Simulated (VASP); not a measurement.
# NbRu (Pm-3m) in VASP: further runs

NbRu is run at these levels: PBEsol; tasks: electric field gradients.

Program: VASP 6.6.1. These are calculated values, not measurements. Logs are shortened: lines on timing, memory, paths and dates and some standing lists are left out, and cuts for length are marked.

## Step 1: The cell of the first run

It takes space group Pm-3m (No. 221, cubic). The conventional cell has a = 3.226 Å, b = 3.226 Å, c = 3.226 Å, α = 90.00°, β = 90.00°, γ = 90.00°. Nb (site symmetry m-3m) has 8 Ru at 2.79 Å and 6 Nb at 3.23 Å within 3.7 Å. Ru (site symmetry m-3m) has 8 Nb at 2.79 Å and 6 Ru at 3.23 Å within 3.7 Å.

## Step 2: Electric field gradients, PBEsol (16.79 Å³/atom)

INCAR reads:

```
SYSTEM = NbRu
ALGO     = Normal         ! electronic algorithm
EDIFF    = 1E-8           ! SCF threshold, eV
ENCUT    = 520            ! plane-wave cutoff, eV
GGA      = PS             ! functional
ISIF     = 2              ! what is computed and relaxed
ISMEAR   = -1             ! smearing method
LASPH    = .TRUE.         ! aspherical terms in the spheres
LCHARG   = .FALSE.        ! write CHGCAR
LEFG     = .TRUE.       
LREAL    = .FALSE.        ! projectors in reciprocal space
LWAVE    = .FALSE.        ! write WAVECAR
NBANDS   = 20             ! bands
NELM     = 80             ! most SCF steps
PREC     = Accurate       ! precision mode
SIGMA    = 0.03           ! smearing width, eV
```

KPOINTS reads:

```
k-points
0
G
  11 11 11
  0 0 0
```

POSCAR reads:

```
NbRu
1.0
    3.2258995418      0.0000000000      0.0000000000
    0.0000000000      3.2258995418      0.0000000000
    0.0000000000      0.0000000000      3.2258995418
Nb Ru
1 1
Direct
    0.0000000000      0.0000000000      0.0000000000
    0.5000000000      0.5000000000      0.5000000000
```

Potentials or basis: VASP PAW PBE potentials, release 64 (Nb_sv, Ru_pv).

Started as:

```
$ cat potpaw_PBE.64/Nb_sv/POTCAR potpaw_PBE.64/Ru_pv/POTCAR > POTCAR
$ mpirun -np 1 vasp_std > vasp.out
```

OUTCAR:

```text
SYSTEM = NbRu
   EDIFF = 1E-8
   ENCUT = 520
   GGA = PS
   ISIF = 2
   ISMEAR = -1
   LASPH = .TRUE.
   LREAL = .FALSE.
   NELM = 80
   PREC = Accurate

 ion  position               nearest neighbor table
   1  0.000  0.000  0.000-   2 2.79   2 2.79   2 2.79   2 2.79   2 2.79   2 2.79   2 2.79   2 2.79

   2  0.500  0.500  0.500-   1 2.79   1 2.79   1 2.79   1 2.79   1 2.79   1 2.79   1 2.79   1 2.79

  LATTYP: Found a simple cubic cell.
 ALAT       =     3.2258995418

  Lattice vectors:

 A1 = (   3.2258995418,   0.0000000000,   0.0000000000)
 A2 = (   0.0000000000,   3.2258995418,   0.0000000000)
 A3 = (   0.0000000000,   0.0000000000,   3.2258995418)

Analysis of symmetry for initial positions (statically):
=====================================================================
 Subroutine PRICEL returns:
 Original cell was already a primitive cell.

 Routine SETGRP: Setting up the symmetry group for a
 simple cubic supercell.

 Subroutine GETGRP returns: Found 48 space group operations
 (whereof 48 operations were pure point group operations)
 out of a pool of 48 trial point group operations.

The static configuration has the point symmetry O_h .

Analysis of symmetry for dynamics (positions and initial velocities):
=====================================================================
 Subroutine PRICEL returns:
 Original cell was already a primitive cell.

 Routine SETGRP: Setting up the symmetry group for a
 simple cubic supercell.

 Subroutine GETGRP returns: Found 48 space group operations
 (whereof 48 operations were pure point group operations)
 out of a pool of 48 trial point group operations.

The dynamic configuration has the point symmetry O_h .

 Subroutine INISYM returns: Found 48 space group operations
 (whereof 48 operations are pure point group operations),
 and found     1 'primitive' translations

----------------------------------------------------------------------------------------

                                     Primitive cell

  volume of cell :      33.5701

  direct lattice vectors                    reciprocal lattice vectors
     3.225899542  0.000000000  0.000000000     0.309991054  0.000000000  0.000000000
     0.000000000  3.225899542  0.000000000     0.000000000  0.309991054  0.000000000
     0.000000000  0.000000000  3.225899542     0.000000000  0.000000000  0.309991054

  length of vectors
     3.225899542  3.225899542  3.225899542     0.309991054  0.309991054  0.309991054

  position of ions in fractional coordinates (direct lattice)
     0.000000000  0.000000000  0.000000000
     0.500000000  0.500000000  0.500000000

  ion indices of the primitive-cell ions
   primitive index   ion index
                 1           1
                 2           2

----------------------------------------------------------------------------------------

 KPOINTS: k-points

Automatic generation of k-mesh.
 Grid dimensions read from file:
 generate k-points for:   11   11   11

 Generating k-lattice:

  Cartesian coordinates                     Fractional coordinates (reciprocal lattice)
     0.028181005  0.000000000  0.000000000     0.090909091  0.000000000  0.000000000
     0.000000000  0.028181005  0.000000000     0.000000000  0.090909091  0.000000000
     0.000000000  0.000000000  0.028181005     0.000000000  0.000000000  0.090909091

  Length of vectors
     0.028181005  0.028181005  0.028181005

  Shift w.r.t. Gamma in fractional coordinates (k-lattice)
     0.000000000  0.000000000  0.000000000

 Subroutine IBZKPT returns following result:
 ===========================================

 Found     56 irreducible k-points:

 Following reciprocal coordinates:
            Coordinates               Weight
  0.000000  0.000000  0.000000      1.000000
  0.090909  0.000000  0.000000      6.000000
  0.181818  0.000000  0.000000      6.000000
  0.272727  0.000000  0.000000      6.000000
  0.363636  0.000000  0.000000      6.000000
  0.454545  0.000000  0.000000      6.000000
[... 16 lines left out ...]
  0.181818  0.090909  0.090909     24.000000
  0.272727  0.090909  0.090909     24.000000
 [... further k-points ...]
   k-points           NKPTS =     56   k-points in BZ     NKDIM =     56   number of bands    NBANDS=     20
   number of dos      NEDOS =    301   number of ions     NIONS =      2
   total plane-waves  NPLWV =  13824
   dimension x,y,z NGX =    24 NGY =   24 NGZ =   24
   dimension x,y,z NGXF=    48 NGYF=   48 NGZF=   48
   ions per type =               1   1
   NGX,Y,Z   is equivalent  to a cutoff of  12.37, 12.37, 12.37 a.u.
   NGXF,Y,Z  is equivalent  to a cutoff of  24.74, 24.74, 24.74 a.u.
 SYSTEM =  NbRu
   PREC   = accura    normal or accurate (medium, high low for compatibility)
   ISTART =      0    job   : 0-new  1-cont  2-samecut
   ICHARG =      2    charge: 1-file 2-atom 10-const
   ISPIN  =      1    spin polarized calculation?
   LNONCOLLINEAR =      F non collinear calculations
   LSORBIT =      F    spin-orbit coupling
   LASPH  =      T    aspherical Exc in radial PAW
   ENCUT  =  520.0 eV  38.22 Ry    6.18 a.u.   6.00  6.00  6.00*2*pi/ulx,y,z
   NELM   =     80;   NELMIN=  2; NELMDL= -5     # of ELM steps
   EDIFF  = 0.1E-07   stopping-criterion for ELM
   LREAL  =      F    real-space projection
   EDIFFG = 0.1E-06   stopping-criterion for IOM
   NSW    =      0    number of steps for IOM
   IBRION =     -1    ionic relax: 0-MD 1-quasi-New 2-CG
   NFREE  =      0    steps in history (QN), initial steepest desc. (CG)
   ISIF   =      2    stress and relaxation
   ISYM   =      2    0-nonsym 1-usesym 2-fastsym
   POTIM  = 0.5000    time-step for ionic-motion
   TEBEG  =    0.0;   TEEND  =   0.0 temperature during run
   PSTRESS=    0.0 pullay stress
   NELECT =      27.0000    total number of electrons
   NUPDOWN=      -1.0000    fix difference up-down
   EMIN   =  10.00;   EMAX   =-10.00  energy-range for DOS
   EFERMI =   0.00;   METHOD = LEGACY
   ISMEAR =    -1;   SIGMA  =   0.03  broadening in eV -4-tet -1-fermi 0-gaus
   EFERMI_NEDOS =   21; number of points for ismear=-14 and -15
   IALGO  =     38    algorithm
   IMIX   =      4    mixing-type and parameters
     AMIX     =   0.40;   BMIX     =  1.00
     AMIX_MAG =   1.60;   BMIX_MAG =  1.00
  volume/ion in A,a.u.               =      16.79       113.27
  Fermi-wavevector in a.u.,A,eV,Ry     =   1.522458  2.877028 31.536639  2.317878
  Thomas-Fermi vector in A             =   2.631034
   LORBIT       =      0    0 simple, 1 ext, 2 COOP (PROOUT), +10 PAW based schemes
   GGA     = PS    functional components
   LHFCALC =     F    Hartree Fock is set to
   AEXX    =    0.0000 exact exchange contribution
   IVDW    =     0    specifies the selected vdW correction
   LEPSILON=     F    determine dielectric tensor
   LRPA    =     F    only Hartree local field effects (RPA)
 non-spin polarized calculation
  energy-cutoff  :      520.00
  volume of cell :       33.57
 maximum number of plane-waves:       920
 NGX is ok and might be reduce to    24
   NGX = 11   NGY = 11   NGZ = 11

 number of electron      27.0000008 magnetization

 Free energy of the ion-electron system (eV)
  ---------------------------------------------------
  ext. energy  EPLUGINS =         0.00000000
  ---------------------------------------------------
  free energy    TOTEN  =       -21.27464713 eV

  energy without entropy =      -21.26492406  energy(sigma->0) =      -21.26978559

 E-fermi :  11.5708     XC(G=0): -13.0135

 val. band max:       11.5642236682   @ k =   0.4545   0.3636   0.3636
 cond. band min:      11.5718149120   @ k =   0.3636   0.1818   0.0000
 fundamental gap:      0.0075912438
 Fermi energy:        11.5707734459

 k-point     1 :       0.0000    0.0000    0.0000
  band No.  band energies     occupation
      1     -44.0011      2.00000
      2     -31.3831      2.00000
      3     -31.3831      2.00000
      4     -31.3831      2.00000
      5     -19.8910      2.00000
      6     -19.8910      2.00000
[... 12 lines left out ...]
     19      19.5889      0.00000
     20      19.5889      0.00000

 k-point     2 :       0.0909    0.0000    0.0000
  band No.  band energies     occupation
      1     -43.9994      2.00000
      2     -31.3890      2.00000
      3     -31.3822      2.00000
      4     -31.3822      2.00000
      5     -19.9186      2.00000
      6     -19.8904      2.00000
[... 12 lines left out ...]
     19      19.0610      0.00000
     20      20.2047      0.00000

 k-point     3 :       0.1818    0.0000    0.0000
  band No.  band energies     occupation
      1     -43.9947      2.00000
      2     -31.4049      2.00000
      3     -31.3796      2.00000
      4     -31.3796      2.00000
      5     -19.9918      2.00000
      6     -19.8889      2.00000
[... 12 lines left out ...]
     19      17.8574      0.00000
     20      21.6449      0.00000

 k-point     4 :       0.2727    0.0000    0.0000
  band No.  band energies     occupation
      1     -43.9886      2.00000
      2     -31.4255      2.00000
      3     -31.3763      2.00000
      4     -31.3763      2.00000
      5     -20.0864      2.00000
      6     -19.8869      2.00000
[... 12 lines left out ...]
     19      16.5791      0.00000
     20      21.9786      0.00000

 k-point     5 :       0.3636    0.0000    0.0000
  band No.  band energies     occupation
      1     -43.9830      2.00000
      2     -31.4444      2.00000
      3     -31.3732      2.00000
      4     -31.3732      2.00000
      5     -20.1722      2.00000
      6     -19.8850      2.00000
[... 12 lines left out ...]
     19      15.7161      0.00000
     20      21.9772      0.00000
[... 353 lines left out ...]
      6     -20.1486      2.00000
[... 12 lines left out ...]
     19      15.0890      0.00000
     20      21.3150      0.00000

 k-point    22 :       0.0909    0.0909    0.0909
  band No.  band energies     occupation
      1     -43.9958      2.00000
      2     -31.3888      2.00000
      3     -31.3888      2.00000
      4     -31.3847      2.00000
      5     -19.9249      2.00000
      6     -19.9122      2.00000
[... 12 lines left out ...]
     19      20.0158      0.00000
     20      20.0158      0.00000

 k-point    23 :       0.1818    0.0909    0.0909
  band No.  band energies     occupation
      1     -43.9910      2.00000
      2     -31.4045      2.00000
      3     -31.3862      2.00000
      4     -31.3839      2.00000
      5     -19.9888      2.00000
      6     -19.9146      2.00000
[... 12 lines left out ...]
     19      18.7879      0.00000
     20      21.1994      0.00000

 k-point    24 :       0.2727    0.0909    0.0909
  band No.  band energies     occupation
      1     -43.9846      2.00000
      2     -31.4258      2.00000
      3     -31.3827      2.00000
      4     -31.3819      2.00000
      5     -20.0799      2.00000
      6     -19.9092      2.00000
[... 12 lines left out ...]
     19      17.3592      0.00000
     20      22.0227      0.00000

 [... further k-points ...]

------------------------ aborting loop because EDIFF is reached ----------------------------------------

  FORCE on cell =-STRESS in cart. coord.  units (eV):
  Direction    XX          YY          ZZ          XY          YZ          ZX
  --------------------------------------------------------------------------------------
  -------------------------------------------------------------------------------------
  Total       -3.7118185     -3.7118185     -3.7118185      0.0000000      0.0000000     -0.0000000
  in kB     -177.1514830   -177.1514830   -177.1514830      0.0000000      0.0000000     -0.0000000
  external PRESSURE =    -177.1514830 kB  Pullay stress =       0.0000000 kB

 VOLUME and BASIS-vectors are now :
 -----------------------------------------------------------------------------
  energy-cutoff  :      520.00
  volume of cell :       33.57
      direct lattice vectors                 reciprocal lattice vectors
     3.225899542  0.000000000  0.000000000     0.309991054  0.000000000  0.000000000
     0.000000000  3.225899542  0.000000000     0.000000000  0.309991054  0.000000000
     0.000000000  0.000000000  3.225899542     0.000000000  0.000000000  0.309991054

 POSITION                                       TOTAL-FORCE (eV/Angst)
 -----------------------------------------------------------------------------------
      0.00000      0.00000      0.00000         0.000000      0.000000      0.000000
      1.61295      1.61295      1.61295         0.000000      0.000000      0.000000
 -----------------------------------------------------------------------------------
    total drift:                                0.000000      0.000000     -0.000000

  FREE ENERGIE OF THE ION-ELECTRON SYSTEM (eV)
  ---------------------------------------------------
  free  energy   TOTEN  =       -21.2746471274 eV

  energy  without entropy=      -21.2649240615  energy(sigma->0) =      -21.26978559

 Electric field gradients (V/A^2)
---------------------------------------------------------------------
 ion       V_xx      V_yy      V_zz      V_xy      V_xz      V_yz
---------------------------------------------------------------------
   1      -0.000    -0.000    -0.000    -0.000    -0.000     0.000
   2      -0.000    -0.000     0.000     0.000    -0.000    -0.000
---------------------------------------------------------------------

 Electric field gradients after diagonalization (V/A^2)
 (convention: |V_zz| > |V_xx| > |V_yy|)
----------------------------------------------------------------------
 ion       V_xx      V_yy      V_zz     asymmetry (V_yy - V_xx)/ V_zz
----------------------------------------------------------------------
   1      -0.000    -0.000    -0.000      -0.146
   2      -0.000    -0.000     0.000       0.175
----------------------------------------------------------------------

           NMR quadrupolar parameters

 Cq : quadrupolar parameter    Cq=e*Q*V_zz/h
 eta: asymmetry parameters     (V_yy - V_xx)/ V_zz
 Q  : nuclear electric quadrupole moment in mb (millibarn)
----------------------------------------------------------------------
 ion       Cq(MHz)       eta       Q (mb)
----------------------------------------------------------------------
   1      -0.000      -0.146       1.000
   2       0.000       0.175       1.000
----------------------------------------------------------------------
```

Wall time 42 s (1 thread of Intel Xeon 8259CL, shared host); peak memory 0.16 GiB.

What came out:

- Free energy: -21.2746 eV
- Pressure: -17.7 GPa
- Band gap on the k mesh: zero (an odd number of electrons rules out a gap without spin polarisation)
- Largest electric field gradient by atom: zero within the noise of the run

Caveat: the cell stands under tension; the PAW data sets were made with another functional, which shifts forces and pressure a little.

(Part 1 of 2 ends here.)
